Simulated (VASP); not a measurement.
# CuH2CO3 (P2_1/m) in VASP: single point with LDA

Aim: the single point of CuH2CO3 with LDA.

All numbers are computed with VASP 6.6.1; they aren't measurements. Logs are shortened: lines on timing, memory, paths and dates and some standing lists are left out, and cuts for length are marked.

**1. The structure**

It takes space group P2_1/m (No. 11, monoclinic). The conventional cell has a = 3.253 Å, b = 5.930 Å, c = 7.236 Å, α = 90.00°, β = 101.81°, γ = 90.00°. Around Cu (site symmetry -1) lie 4 O at 1.95 to 1.96 Å. O (site symmetry m) has 1 H at 0.88 Å as nearest neighbours. O (site symmetry 1) has 1 C at 1.26 Å as nearest neighbours. C (site symmetry m) is surrounded by 1 H at 0.93 Å. Around H (site symmetry m) lie 1 C at 0.93 Å. H (site symmetry m) is surrounded by 1 O at 0.88 Å.

**2. Single point, LDA**

The input, INCAR:

```
PREC     = Accurate       # precision mode
ENCUT    = 520            # plane-wave cutoff, eV
EDIFF    = 1E-7           # SCF threshold, eV
ISMEAR   = -5             # smearing method
SIGMA    = 0.1            # smearing width, eV
LREAL    = False          # projectors in reciprocal space
LASPH    = True           # aspherical terms in the spheres
NELM     = 100            # most SCF steps
ALGO     = Fast           # electronic algorithm
ISIF     = 2              # what is computed and relaxed
LWAVE    = False          # write WAVECAR
LCHARG   = False          # write CHGCAR
GGA      = CA             # functional
NBANDS   = 48             # bands
```

The input, KPOINTS:

```
Automatic mesh
0
Gamma
  7 4 4
```

The input, POSCAR:

```
CuH2CO3
1.0
    3.2527702100      0.0000000000      0.0000000000
    0.0000000000      5.9302592300      0.0000000000
   -1.4802930400      0.0000000000      7.0826589700
Cu O C H
2 6 2 4
Direct
    0.5000000000      0.5000000000      0.5000000000
    0.5000000000      0.0000000000      0.5000000000
    0.1060000000      0.7500000000      0.4409000000
    0.8940000000      0.2500000000      0.5591000000
    0.4246000000      0.4397000000      0.2293000000
    0.5754000000      0.9397000000      0.7707000000
    0.5754000000      0.5603000000      0.7707000000
    0.4246000000      0.0603000000      0.2293000000
    0.4161000000      0.2500000000      0.1517000000
    0.5839000000      0.7500000000      0.8483000000
    0.4019000000      0.2500000000      0.0222000000
    0.5981000000      0.7500000000      0.9778000000
    0.0480000000      0.7500000000      0.3170000000
    0.9520000000      0.2500000000      0.6830000000
```

Potentials or basis: VASP PAW LDA potentials, release 64 (Cu, O, C, H).

On the command line:

```bash
$ cat potpaw_LDA.64/Cu/POTCAR potpaw_LDA.64/O/POTCAR potpaw_LDA.64/C/POTCAR potpaw_LDA.64/H/POTCAR > POTCAR
$ mpirun -np 1 vasp_std > vasp.out
```

OUTCAR:

```text
PREC = Accurate
   ENCUT = 520
   EDIFF = 1E-7
   ISMEAR = -5
   LREAL = False
   LASPH = True
   NELM = 100
   ISIF = 2
   GGA = CA

 ion  position               nearest neighbor table
   1  0.500  0.500  0.500-   3 1.95   4 1.95   5 1.96   7 1.96
   2  0.500  0.000  0.500-   3 1.95   4 1.95   6 1.96   8 1.96
   3  0.106  0.750  0.441-  13 0.88   2 1.95   1 1.95
   4  0.894  0.250  0.559-  14 0.88   2 1.95   1 1.95
   5  0.425  0.440  0.229-   9 1.26   1 1.96
   6  0.575  0.940  0.771-  10 1.26   2 1.96
   7  0.575  0.560  0.771-  10 1.26   1 1.96
   8  0.425  0.060  0.229-   9 1.26   2 1.96
   9  0.416  0.250  0.152-  11 0.93   8 1.26   5 1.26
  10  0.584  0.750  0.848-  12 0.93   7 1.26   6 1.26
  11  0.402  0.250  0.022-   9 0.93
  12  0.598  0.750  0.978-  10 0.93
  13  0.048  0.750  0.317-   3 0.88
  14  0.952  0.250  0.683-   4 0.88

  LATTYP: Found a simple monoclinic cell.
 ALAT       =     3.2527702100
 B/A-ratio  =     1.8231411527
 C/A-ratio  =     2.2244725371
 COS(beta)  =    -0.2045819270

  Lattice vectors:

 A1 = (   3.2527702100,   0.0000000000,   0.0000000000)
 A2 = (   0.0000000000,   5.9302592300,   0.0000000000)
 A3 = (  -1.4802930400,   0.0000000000,   7.0826589700)

Analysis of symmetry for initial positions (statically):
=====================================================================
 Subroutine PRICEL returns:
 Original cell was already a primitive cell.

 Routine SETGRP: Setting up the symmetry group for a
 simple monoclinic supercell.

 Subroutine GETGRP returns: Found  4 space group operations
 (whereof  2 operations were pure point group operations)
 out of a pool of  4 trial point group operations.

The static configuration has the point symmetry S_2 .
 The point group associated with its full space group is C_2h.

Analysis of symmetry for dynamics (positions and initial velocities):
=====================================================================
 Subroutine PRICEL returns:
 Original cell was already a primitive cell.

 Routine SETGRP: Setting up the symmetry group for a
 simple monoclinic supercell.

 Subroutine GETGRP returns: Found  4 space group operations
 (whereof  2 operations were pure point group operations)
 out of a pool of  4 trial point group operations.

The dynamic configuration has the point symmetry S_2 .
 The point group associated with its full space group is C_2h.

 Subroutine INISYM returns: Found  4 space group operations
 (whereof  2 operations are pure point group operations),
 and found     1 'primitive' translations

----------------------------------------------------------------------------------------

                                     Primitive cell

  volume of cell :     136.6229

  direct lattice vectors                    reciprocal lattice vectors
     3.252770210  0.000000000  0.000000000     0.307430263  0.000000000  0.064253676
     0.000000000  5.930259230  0.000000000     0.000000000  0.168626693  0.000000000
    -1.480293040  0.000000000  7.082658970     0.000000000  0.000000000  0.141189912

  length of vectors
     3.252770210  5.930259230  7.235698002     0.314073083  0.168626693  0.141189912

  position of ions in fractional coordinates (direct lattice)
     0.500000000  0.500000000  0.500000000
     0.500000000  0.000000000  0.500000000
     0.106000000  0.750000000  0.440900000
     0.894000000  0.250000000  0.559100000
     0.424600000  0.439700000  0.229300000
     0.575400000  0.939700000  0.770700000
     0.575400000  0.560300000  0.770700000
     0.424600000  0.060300000  0.229300000
     0.416100000  0.250000000  0.151700000
     0.583900000  0.750000000  0.848300000
     0.401900000  0.250000000  0.022200000
     0.598100000  0.750000000  0.977800000
     0.048000000  0.750000000  0.317000000
     0.952000000  0.250000000  0.683000000

  ion indices of the primitive-cell ions
   primitive index   ion index
                 1           1
                 2           2
                 3           3
                 4           4
                 5           5
                 6           6
                 7           7
                 8           8
                 9           9
                10          10
                11          11
                12          12
                13          13
                14          14

----------------------------------------------------------------------------------------

 KPOINTS: Automatic mesh

Automatic generation of k-mesh.
 Grid dimensions read from file:
 generate k-points for:    7    4    4

 Generating k-lattice:

  Cartesian coordinates                     Fractional coordinates (reciprocal lattice)
     0.043918609  0.000000000  0.009179097     0.142857143  0.000000000  0.000000000
     0.000000000  0.042156673  0.000000000     0.000000000  0.250000000  0.000000000
     0.000000000  0.000000000  0.035297478     0.000000000  0.000000000  0.250000000

  Length of vectors
     0.044867583  0.042156673  0.035297478

  Shift w.r.t. Gamma in fractional coordinates (k-lattice)
     0.000000000  0.000000000  0.000000000

 TETIRR: Found    336 inequivalent tetrahedra from      672

 Subroutine IBZKPT returns following result:
 ===========================================

 Found     45 irreducible k-points:

 Following reciprocal coordinates:
            Coordinates               Weight
  0.000000  0.000000  0.000000      1.000000
  0.142857  0.000000 -0.000000      2.000000
  0.285714  0.000000  0.000000      2.000000
  0.428571  0.000000  0.000000      2.000000
  0.000000  0.250000  0.000000      2.000000
  0.142857  0.250000 -0.000000      4.000000
[... 16 lines left out ...]
  0.428571  0.250000  0.250000      4.000000
 -0.428571  0.250000  0.250000      4.000000
 [... further k-points ...]
   k-points           NKPTS =     45   k-points in BZ     NKDIM =     45   number of bands    NBANDS=     48
   number of dos      NEDOS =    301   number of ions     NIONS =     14
   total plane-waves  NPLWV =  62208
   dimension x,y,z NGX =    24 NGY =   48 NGZ =   54
   dimension x,y,z NGXF=    48 NGYF=   96 NGZF=  108
   ions per type =               2   6   2   4
   NGX,Y,Z   is equivalent  to a cutoff of  12.27, 13.46, 12.41 a.u.
   NGXF,Y,Z  is equivalent  to a cutoff of  24.53, 26.91, 24.81 a.u.
 SYSTEM =  unknown system
   PREC   = accura    normal or accurate (medium, high low for compatibility)
   ISTART =      0    job   : 0-new  1-cont  2-samecut
   ICHARG =      2    charge: 1-file 2-atom 10-const
   ISPIN  =      1    spin polarized calculation?
   LNONCOLLINEAR =      F non collinear calculations
   LSORBIT =      F    spin-orbit coupling
   LASPH  =      T    aspherical Exc in radial PAW
   ENCUT  =  520.0 eV  38.22 Ry    6.18 a.u.   6.05 11.03 13.45*2*pi/ulx,y,z
   NELM   =    100;   NELMIN=  2; NELMDL= -5     # of ELM steps
   EDIFF  = 0.1E-06   stopping-criterion for ELM
   LREAL  =      F    real-space projection
   EDIFFG = 0.1E-05   stopping-criterion for IOM
   NSW    =      0    number of steps for IOM
   IBRION =     -1    ionic relax: 0-MD 1-quasi-New 2-CG
   NFREE  =      0    steps in history (QN), initial steepest desc. (CG)
   ISIF   =      2    stress and relaxation
   ISYM   =      2    0-nonsym 1-usesym 2-fastsym
   POTIM  = 0.5000    time-step for ionic-motion
   TEBEG  =    0.0;   TEEND  =   0.0 temperature during run
   PSTRESS=    0.0 pullay stress
   NELECT =      70.0000    total number of electrons
   NUPDOWN=      -1.0000    fix difference up-down
   EMIN   =  10.00;   EMAX   =-10.00  energy-range for DOS
   EFERMI =   0.00;   METHOD = LEGACY
   ISMEAR =    -5;   SIGMA  =   0.10  broadening in eV -4-tet -1-fermi 0-gaus
   EFERMI_NEDOS =   21; number of points for ismear=-14 and -15
   IALGO  =     68    algorithm
   IMIX   =      4    mixing-type and parameters
     AMIX     =   0.40;   BMIX     =  1.00
     AMIX_MAG =   1.60;   BMIX_MAG =  1.00
  volume/ion in A,a.u.               =       9.76        65.86
  Fermi-wavevector in a.u.,A,eV,Ry     =   1.309985  2.475513 23.348429  1.716061
  Thomas-Fermi vector in A             =   2.440546
   LORBIT       =      0    0 simple, 1 ext, 2 COOP (PROOUT), +10 PAW based schemes
   GGA     = CA    functional components
   LHFCALC =     F    Hartree Fock is set to
   AEXX    =    0.0000 exact exchange contribution
   IVDW    =     0    specifies the selected vdW correction
   LEPSILON=     F    determine dielectric tensor
   LRPA    =     F    only Hartree local field effects (RPA)
 non-spin polarized calculation
 RMM-DIIS sequential band-by-band and
 Fermi weights with tetrahedron method with Bloechl corrections
  energy-cutoff  :      520.00
  volume of cell :      136.62
 maximum number of plane-waves:      3708
   NGX = 13   NGY = 23   NGZ = 27

 number of electron      70.0000043 magnetization

 Free energy of the ion-electron system (eV)
  ---------------------------------------------------
  ext. energy  EPLUGINS =         0.00000000
  ---------------------------------------------------
  free energy    TOTEN  =       -86.03076437 eV

  energy without entropy =      -86.03076437  energy(sigma->0) =      -86.03076437

 E-fermi :   1.5736     XC(G=0):  -9.8931

 val. band max:        1.5794225862   @ k =   0.2857   0.5000   0.0000
 cond. band min:       1.5527343313   @ k =   0.1429   0.0000   0.5000
 fundamental gap:     -0.0266882549
 Fermi energy:         1.5736187371

 k-point     1 :       0.0000    0.0000    0.0000
  band No.  band energies     occupation
      1     -21.1679      2.00000
      2     -21.0514      2.00000
      3     -18.9672      2.00000
      4     -18.8713      2.00000
      5     -18.7760      2.00000
      6     -18.7389      2.00000
[... 39 lines left out ...]
     46      10.9518      0.00000
     47      11.6714      0.00000
[... 1148 lines left out ...]
     46      10.7472      0.00000
     47      11.4959      0.00000

 [... further k-points ...]

 [bands above 47 left out]

------------------------ aborting loop because EDIFF is reached ----------------------------------------

  FORCE on cell =-STRESS in cart. coord.  units (eV):
  Direction    XX          YY          ZZ          XY          YZ          ZX
  --------------------------------------------------------------------------------------
  -------------------------------------------------------------------------------------
  Total       -2.0213969     -1.1675925     28.1697774      0.0000000      0.0000000     -2.0877501
  in kB      -23.7049355    -13.6923654    330.3471803      0.0000000      0.0000000    -24.4830604
  external PRESSURE =      97.6499598 kB  Pullay stress =       0.0000000 kB

 VOLUME and BASIS-vectors are now :
 -----------------------------------------------------------------------------
  energy-cutoff  :      520.00
  volume of cell :      136.62
      direct lattice vectors                 reciprocal lattice vectors
     3.252770210  0.000000000  0.000000000     0.307430263  0.000000000  0.064253676
     0.000000000  5.930259230  0.000000000     0.000000000  0.168626693  0.000000000
    -1.480293040  0.000000000  7.082658970     0.000000000  0.000000000  0.141189912

 POSITION                                       TOTAL-FORCE (eV/Angst)
 -----------------------------------------------------------------------------------
      0.88624      2.96513      3.54133         0.000000      0.000000      0.000000
      0.88624      0.00000      3.54133         0.000000      0.000000      0.000000
     -0.30787      4.44769      3.12274         0.290266      0.000000      7.395047
      2.08034      1.48256      3.95991        -0.290266      0.000000     -7.395047
      1.04170      2.60753      1.62405        -0.015766      0.723955      0.394578
      0.73078      5.57266      5.45861         0.015766      0.723955     -0.394578
      0.73078      3.32272      5.45861         0.015766     -0.723955     -0.394578
      1.04170      0.35759      1.62405        -0.015766     -0.723955      0.394578
      1.12892      1.48256      1.07444        -1.450211      0.000000      8.988407
      0.64356      4.44769      6.00822         1.450211      0.000000     -8.988407
      1.27443      1.48256      0.15724         1.482614      0.000000     -9.465337
      0.49805      4.44769      6.92542        -1.482614      0.000000      9.465337
     -0.31312      4.44769      2.24520        -0.202888      0.000000     -7.415514
      2.08560      1.48256      4.83746         0.202888      0.000000      7.415514
 -----------------------------------------------------------------------------------
    total drift:                                0.000000     -0.000000     -0.000000

  FREE ENERGIE OF THE ION-ELECTRON SYSTEM (eV)
  ---------------------------------------------------
  free  energy   TOTEN  =       -86.0307643665 eV

  energy  without entropy=      -86.0307643665  energy(sigma->0) =      -86.03076437
```

Wall time 12 min (1 thread of Intel Xeon Platinum 8488C (Sapphire Rapids), shared host); peak memory 0.36 GiB.

Results:

| Item | Value |
| --- | --- |
| Free energy | -86.0308 eV |
| Pressure | 9.8 GPa |
| Largest force | 9.581 eV/Å |
| Band gap on the k mesh | none (metal or under the smearing width) |

Forces in eV/Å, atoms in the order of the input:
```
Cu   0.000  0.000  0.000
Cu   0.000  0.000  0.000
O    0.290  0.000  7.395
O   -0.290  0.000 -7.395
O   -0.016  0.724  0.395
O    0.016  0.724 -0.395
O    0.016 -0.724 -0.395
O   -0.016 -0.724  0.395
C   -1.450  0.000  8.988
C    1.450  0.000 -8.988
H    1.483  0.000 -9.465
H   -1.483  0.000  9.465
H   -0.203  0.000 -7.416
H    0.203  0.000  7.416
```

Stress tensor (GPa, compression positive):
```
-2.37  0.00 -2.45
 0.00 -1.37  0.00
-2.45  0.00 33.03
```

Caveat: the standard files for N, O and F lose accuracy on very short bonds; the run has no spin polarisation; semilocal functionals often make such compounds metallic where correlation or magnetic order opens a gap, which also shifts bond lengths; forces of over 1 eV/Å show positions far from the minimum, so gaps and moduli don't describe the material at rest; tetrahedron occupations give inexact forces and stress in metals. With open d or f shells a metallic result of LDA can be an artefact of self-interaction; +U or a hybrid may open a gap.
